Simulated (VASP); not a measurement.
# LaAs in VASP: a series of runs, part 2 of 2

VASP 6.6.1. The steps go on from the part before.

## Step 4: Single point, PBEsol

INCAR reads:

```
PREC = Accurate ; ENCUT = 520
EDIFF = 1E-7 ; ISMEAR = -1
SIGMA = 0.1 ; LREAL = False
LASPH = True ; NELM = 60
ALGO = Normal ; ISIF = 2
LWAVE = False ; LCHARG = False
GGA = PS ; NBANDS = 15
```

KPOINTS reads:

```
regular mesh
0
Gamma
  10 10 10
```

POSCAR reads:

```
LaAs
1.0
   -0.0512583333      3.0498708333      3.0498708333
    3.0498708333     -0.0512583333      3.0498708333
    3.0498708333      3.0498708333     -0.0512583333
La As
1 1
Direct
    0.5000000000      0.5000000000      0.5000000000
    0.0000000000      0.0000000000      0.0000000000
```

Potentials or basis: VASP PAW PBE potentials, release 64 (La, As).

Launch:

```bash
> cat potpaw_PBE.64/La/POTCAR potpaw_PBE.64/As/POTCAR > POTCAR
> mpirun -np 1 vasp_std > vasp.out
```

OUTCAR:

```text
PREC = Accurate
   ENCUT = 520
   EDIFF = 1E-7
   ISMEAR = -1
   LREAL = False
   LASPH = True
   NELM = 60
   ISIF = 2
   GGA = PS

 ion  position               nearest neighbor table
   1  0.500  0.500  0.500-   2 3.08   2 3.08   2 3.08   2 3.08   2 3.08   2 3.08
   2  0.000  0.000  0.000-   1 3.08   1 3.08   1 3.08   1 3.08   1 3.08   1 3.08

  LATTYP: Found a trigonal (rhomboedric) cell.
 ALAT       =     4.3134732660
 COS(alpha) =     0.4831250441

  Lattice vectors:
[... 617 lines left out ...]
 [... further k-points ...]

------------------------ aborting loop because EDIFF is reached ----------------------------------------

  FORCE on cell =-STRESS in cart. coord.  units (eV):
  Direction    XX          YY          ZZ          XY          YZ          ZX
  --------------------------------------------------------------------------------------
  -------------------------------------------------------------------------------------
  Total       -0.4977187     -0.4977187     -0.4977187      0.1675890      0.1675890      0.1675890
  in kB      -13.7090805    -13.7090805    -13.7090805      4.6160439      4.6160439      4.6160439
  external PRESSURE =     -13.7090805 kB  Pullay stress =       0.0000000 kB

 VOLUME and BASIS-vectors are now :
 -----------------------------------------------------------------------------
  energy-cutoff  :      520.00
  volume of cell :       58.17
      direct lattice vectors                 reciprocal lattice vectors
    -0.051258333  3.049870833  3.049870833    -0.159865225  0.162597964  0.162597964
     3.049870833 -0.051258333  3.049870833     0.162597964 -0.159865225  0.162597964
     3.049870833  3.049870833 -0.051258333     0.162597964  0.162597964 -0.159865225

 POSITION                                       TOTAL-FORCE (eV/Angst)
 -----------------------------------------------------------------------------------
      3.02424      3.02424      3.02424         0.000000      0.000000     -0.000000
      0.00000      0.00000      0.00000        -0.000000     -0.000000      0.000000
 -----------------------------------------------------------------------------------
    total drift:                                0.000000     -0.000000      0.000000

  FREE ENERGIE OF THE ION-ELECTRON SYSTEM (eV)
  ---------------------------------------------------
  free  energy   TOTEN  =       -13.5288070582 eV

  energy  without entropy=      -13.5198835204  energy(sigma->0) =      -13.52434529
```

OSZICAR:

```text
N       E                     dE             d eps       ncg     rms          rms(c)
DAV:   1     0.124712660752E+03    0.12471E+03   -0.62058E+03  3512   0.139E+03
DAV:   2    -0.642545576573E+00   -0.12536E+03   -0.11562E+03  4290   0.206E+02
DAV:   3    -0.129090334202E+02   -0.12266E+02   -0.11779E+02  5026   0.944E+01
DAV:   4    -0.137256409789E+02   -0.81661E+00   -0.81377E+00  6332   0.168E+01
DAV:   5    -0.137530786655E+02   -0.27438E-01   -0.27418E-01  4430   0.276E+00    0.323E+00
DAV:   6    -0.135460053497E+02    0.20707E+00   -0.64163E-01  5846   0.351E+00    0.192E+00
DAV:   7    -0.135277928442E+02    0.18213E-01   -0.70093E-02  5779   0.144E+00    0.832E-01
DAV:   8    -0.135277514731E+02    0.41371E-04   -0.19055E-02  5363   0.141E+00    0.176E-01
DAV:   9    -0.135283824109E+02   -0.63094E-03   -0.36387E-03  6480   0.522E-01    0.112E-01
DAV:  10    -0.135287232218E+02   -0.34081E-03   -0.13718E-03  5163   0.317E-01    0.459E-02
DAV:  11    -0.135287539739E+02   -0.30752E-04   -0.62698E-04  6732   0.212E-01    0.371E-02
DAV:  12    -0.135287894881E+02   -0.35514E-04   -0.79299E-05  4412   0.544E-02    0.272E-02
DAV:  13    -0.135288049407E+02   -0.15453E-04   -0.17163E-04  5365   0.975E-02    0.871E-03
DAV:  14    -0.135288069440E+02   -0.20034E-05   -0.29004E-05  5693   0.312E-02    0.278E-03
DAV:  15    -0.135288070281E+02   -0.84103E-07   -0.41721E-06  6071   0.135E-02    0.139E-03
DAV:  16    -0.135288070582E+02   -0.30064E-07   -0.37924E-07  5271   0.480E-03
   1 F= -.13528807E+02 E0= -.13524345E+02  d E =-.892354E-02
```

stdout:

```text
POSCAR found type information on POSCAR LaAs
 POSCAR found :  2 types and       2 ions
 scaLAPACK will be used
 -----------------------------------------------------------------------------
|                                                                             |
|                                                                             |
|     You enforced a specific xc type in the INCAR file but a different       |
|     I HOPE YOU KNOW WHAT YOU ARE DOING!                                     |
|                                                                             |
 -----------------------------------------------------------------------------

 LDA part: xc-table for (Slater+PW92), standard interpolation
 POSCAR, INCAR and KPOINTS ok, starting setup
 FFT: planning ... GRIDC
 FFT: planning ... GRID_SOFT
 FFT: planning ... GRID
 WAVECAR not read
 entering main loop
```

Wall time 96 s (1 thread of Intel Xeon Platinum 8488C (Sapphire Rapids), shared host); peak memory 0.28 GiB.

Results:

```
Free energy            : -13.5288 eV
Pressure               : -1.4 GPa
Band gap on the k mesh : zero (bands 8 and 9 overlap by 0.33 eV)
```

Stress tensor (GPa, compression positive):
```
-1.37  0.46  0.46
 0.46 -1.37  0.46
 0.46  0.46 -1.37
```

Caveat: semilocal functionals underestimate gaps, and a narrow one can read as zero; the PAW data sets were made with another functional, which shifts forces and pressure a little; spin-orbit coupling is left out, which moves the levels of the heavy elements.

## Step 5: Single point, PBEsol

INCAR reads:

```
SYSTEM = LaAs
ALGO = Normal ; EDIFF = 1E-7
ENCUT = 520 ; GGA = PS
ISIF = 2 ; ISMEAR = -1
LASPH = .True. ; LCHARG = .True.
LELF = .True. ; LREAL = .False.
LVHAR = .True. ; LWAVE = .False.
NBANDS = 15 ; NELM = 80
PREC = Accurate ; SIGMA = 0.1
```

KPOINTS reads:

```
k-points
0
Gamma
  10 10 10
  0 0 0
```

POSCAR reads:

```
LaAs
1.0
    0.0512583333      3.1011291667      3.1011291667
    3.1011291667      0.0512583333      3.1011291667
    3.1011291667      3.1011291667      0.0512583333
La As
1 1
Direct
    0.5000000000      0.5000000000      0.5000000000
    0.0000000000      0.0000000000      0.0000000000
```

Potentials or basis: VASP PAW PBE potentials, release 64 (La, As).

Launch:

```bash
> cat potpaw_PBE.64/La/POTCAR potpaw_PBE.64/As/POTCAR > POTCAR
> mpirun -np 1 vasp_std > vasp.out
```

OUTCAR:

```text
SYSTEM = LaAs
   EDIFF = 1E-7
   ENCUT = 520
   GGA = PS
   ISIF = 2
   ISMEAR = -1
   LASPH = .True.
   LREAL = .False.
   NELM = 80
   PREC = Accurate

 ion  position               nearest neighbor table
   1  0.500  0.500  0.500-   2 3.08   2 3.08   2 3.08   2 3.08   2 3.08   2 3.08
   2  0.000  0.000  0.000-   1 3.08   1 3.08   1 3.08   1 3.08   1 3.08   1 3.08

  LATTYP: Found a trigonal (rhomboedric) cell.
 ALAT       =     4.3859584624
 COS(alpha) =     0.5164583760

  Lattice vectors:

 A1 = (   0.0512583333,   3.1011291667,   3.1011291667)
 A2 = (   3.1011291667,   0.0512583333,   3.1011291667)
 A3 = (   3.1011291667,   3.1011291667,   0.0512583333)

Analysis of symmetry for initial positions (statically):
=====================================================================
 Subroutine PRICEL returns:
 Original cell was already a primitive cell.

 Routine SETGRP: Setting up the symmetry group for a
 trigonal (rhombohedral) supercell.

 Subroutine GETGRP returns: Found 12 space group operations
 (whereof 12 operations were pure point group operations)
 out of a pool of 12 trial point group operations.

The static configuration has the point symmetry D_3d.

Analysis of symmetry for dynamics (positions and initial velocities):
=====================================================================
 Subroutine PRICEL returns:
 Original cell was already a primitive cell.

 Routine SETGRP: Setting up the symmetry group for a
 trigonal (rhombohedral) supercell.

 Subroutine GETGRP returns: Found 12 space group operations
 (whereof 12 operations were pure point group operations)
 out of a pool of 12 trial point group operations.

The dynamic configuration has the point symmetry D_3d.

 Subroutine INISYM returns: Found 12 space group operations
 (whereof 12 operations are pure point group operations),
 and found     1 'primitive' translations

----------------------------------------------------------------------------------------

                                     Primitive cell

  volume of cell :      58.1684

[... 118 lines left out ...]
   LRPA    =     F    only Hartree local field effects (RPA)
 non-spin polarized calculation
  energy-cutoff  :      520.00
  volume of cell :       58.17
 maximum number of plane-waves:      1584
 NGX is ok and might be reduce to    36
   NGX = 17   NGY = 17   NGZ = 17

 number of electron      16.0000000 magnetization

 Free energy of the ion-electron system (eV)
  ---------------------------------------------------
  ext. energy  EPLUGINS =         0.00000000
  ---------------------------------------------------
  free energy    TOTEN  =       -13.52863517 eV

  energy without entropy =      -13.51970621  energy(sigma->0) =      -13.52417069

 E-fermi :   5.9285     XC(G=0):  -9.7796

 val. band max:        5.8583453389   @ k =   0.1000   0.1000   0.0000
 cond. band min:       5.9284643497   @ k =   0.0000   0.0000   0.0000
 fundamental gap:      0.0701190109
 Fermi energy:         5.9284556868

 k-point     1 :       0.0000    0.0000    0.0000
  band No.  band energies     occupation
      1     -26.1435      2.00000
      2      -9.7132      2.00000
      3      -9.6956      2.00000
      4      -9.6956      2.00000
      5      -4.0099      2.00000
      6       5.9285      0.99996
      7       6.0270      0.54346
      8       6.0270      0.54346
      9       7.3349      0.00000
     10       7.5500      0.00000
     11       7.5500      0.00000
     12       8.3220      0.00000
     13       8.3930      0.00000
     14       8.3930      0.00000
[... 401 lines left out ...]
      2     -10.0863      2.00000
      3      -9.8382      2.00000
      4      -9.8347      2.00000
      5      -3.4179      2.00000
      6       3.9536      2.00000
      7       5.1787      1.99889
      8       5.3721      1.99236
      9       6.3541      0.02796
     10       8.5598      0.00000
     11       8.6014      0.00000
     12       8.6268      0.00000
     13       8.6583      0.00000
     14       8.7685      0.00000
     15       8.9773      0.00000

 [... further k-points ...]

------------------------ aborting loop because EDIFF is reached ----------------------------------------

  FORCE on cell =-STRESS in cart. coord.  units (eV):
  Direction    XX          YY          ZZ          XY          YZ          ZX
  --------------------------------------------------------------------------------------
  -------------------------------------------------------------------------------------
  Total       -0.4978290     -0.4978290     -0.4978290     -0.1805087     -0.1805087     -0.1805087
  in kB      -13.7120863    -13.7120863    -13.7120863     -4.9718905     -4.9718905     -4.9718905
  external PRESSURE =     -13.7120863 kB  Pullay stress =       0.0000000 kB

 VOLUME and BASIS-vectors are now :
 -----------------------------------------------------------------------------
  energy-cutoff  :      520.00
  volume of cell :       58.17
      direct lattice vectors                 reciprocal lattice vectors
     0.051258333  3.101129167  3.101129167    -0.165285151  0.162597587  0.162597587
     3.101129167  0.051258333  3.101129167     0.162597587 -0.165285151  0.162597587
     3.101129167  3.101129167  0.051258333     0.162597587  0.162597587 -0.165285151

 POSITION                                       TOTAL-FORCE (eV/Angst)
 -----------------------------------------------------------------------------------
      3.12676      3.12676      3.12676        -0.000000     -0.000000     -0.000000
      0.00000      0.00000      0.00000         0.000000      0.000000      0.000000
 -----------------------------------------------------------------------------------
    total drift:                                0.000000      0.000000      0.000000

  FREE ENERGIE OF THE ION-ELECTRON SYSTEM (eV)
  ---------------------------------------------------
  free  energy   TOTEN  =       -13.5286351708 eV

  energy  without entropy=      -13.5197062096  energy(sigma->0) =      -13.52417069
```

stdout:

```text
POSCAR found type information on POSCAR LaAs
 POSCAR found :  2 types and       2 ions
 scaLAPACK will be used
 -----------------------------------------------------------------------------
|                                                                             |
|                                                                             |
|     You enforced a specific xc type in the INCAR file but a different       |
|     I HOPE YOU KNOW WHAT YOU ARE DOING!                                     |
|                                                                             |
 -----------------------------------------------------------------------------

 LDA part: xc-table for (Slater+PW92), standard interpolation
 POSCAR, INCAR and KPOINTS ok, starting setup
 FFT: planning ... GRIDC
 FFT: planning ... GRID_SOFT
 FFT: planning ... GRID
 WAVECAR not read
 entering main loop
```

Run time: 2.8 min. Hardware: 1 thread of Intel Xeon Platinum 8488C (Sapphire Rapids), shared host; peak memory 0.3 GiB.

Results:

```
Free energy            : -13.5286 eV
Pressure               : -1.4 GPa
Band gap on the k mesh : zero (bands 8 and 9 overlap by 0.30 eV)
```

Levels at points of the mesh, in eV from the Fermi level:
```tsv
k point	band 4	band 5	band 6	band 7	band 8	band 9	band 10	band 11	band 12	band 13
(0.00, 0.00, 0.00)	-15.62	-9.94	0.00	0.10	0.10	1.41	1.62	1.62	2.39	2.46
(0.50, 0.00, 0.00)	-15.67	-8.60	-3.26	-1.88	-1.73	2.26	2.54	2.55	2.81	2.82
(0.50, 0.50, 0.00)	-15.79	-9.57	-1.20	-0.28	-0.25	-0.20	2.66	2.69	2.76	2.77
(0.50, 0.50, 0.50)	-15.65	-8.62	-3.27	-1.68	-1.68	2.24	2.56	2.56	2.80	2.80
```

Caveat: semilocal functionals underestimate gaps, and a narrow one can read as zero; the PAW data sets were made with another functional, which shifts forces and pressure a little; spin-orbit coupling is left out, which moves the levels of the heavy elements.

## Step 6: Summary

```tsv
cell	gap on the mesh (eV)	pressure (GPa)
a = 4.349 Å, angles 60.0°, 2 atoms	none	-1.4
a = 4.423 Å, angles 57.8°, 2 atoms	none	-1.4
a = 4.313 Å, angles 61.1°, 2 atoms	none	-1.4
a = 4.386 Å, angles 58.9°, 2 atoms	none	-1.4
```

Alike in all rows: task single point; level PBEsol; potentials or basis VASP PAW PBE potentials, release 64 (La, As); no spin polarisation; k mesh 10 × 10 × 10; cutoff (eV) 520; smearing fermi-dirac 0.1 eV.

Caveats: semilocal functionals underestimate gaps, and a narrow one can read as zero; the PAW data sets were made with another functional, which shifts forces and pressure a little; spin-orbit coupling is left out, which moves the levels of the heavy elements.

Absolute energies hang on the potentials; compare differences alone.

The gap in the log of VASP goes by the Fermi energy; the results here count the filled bands.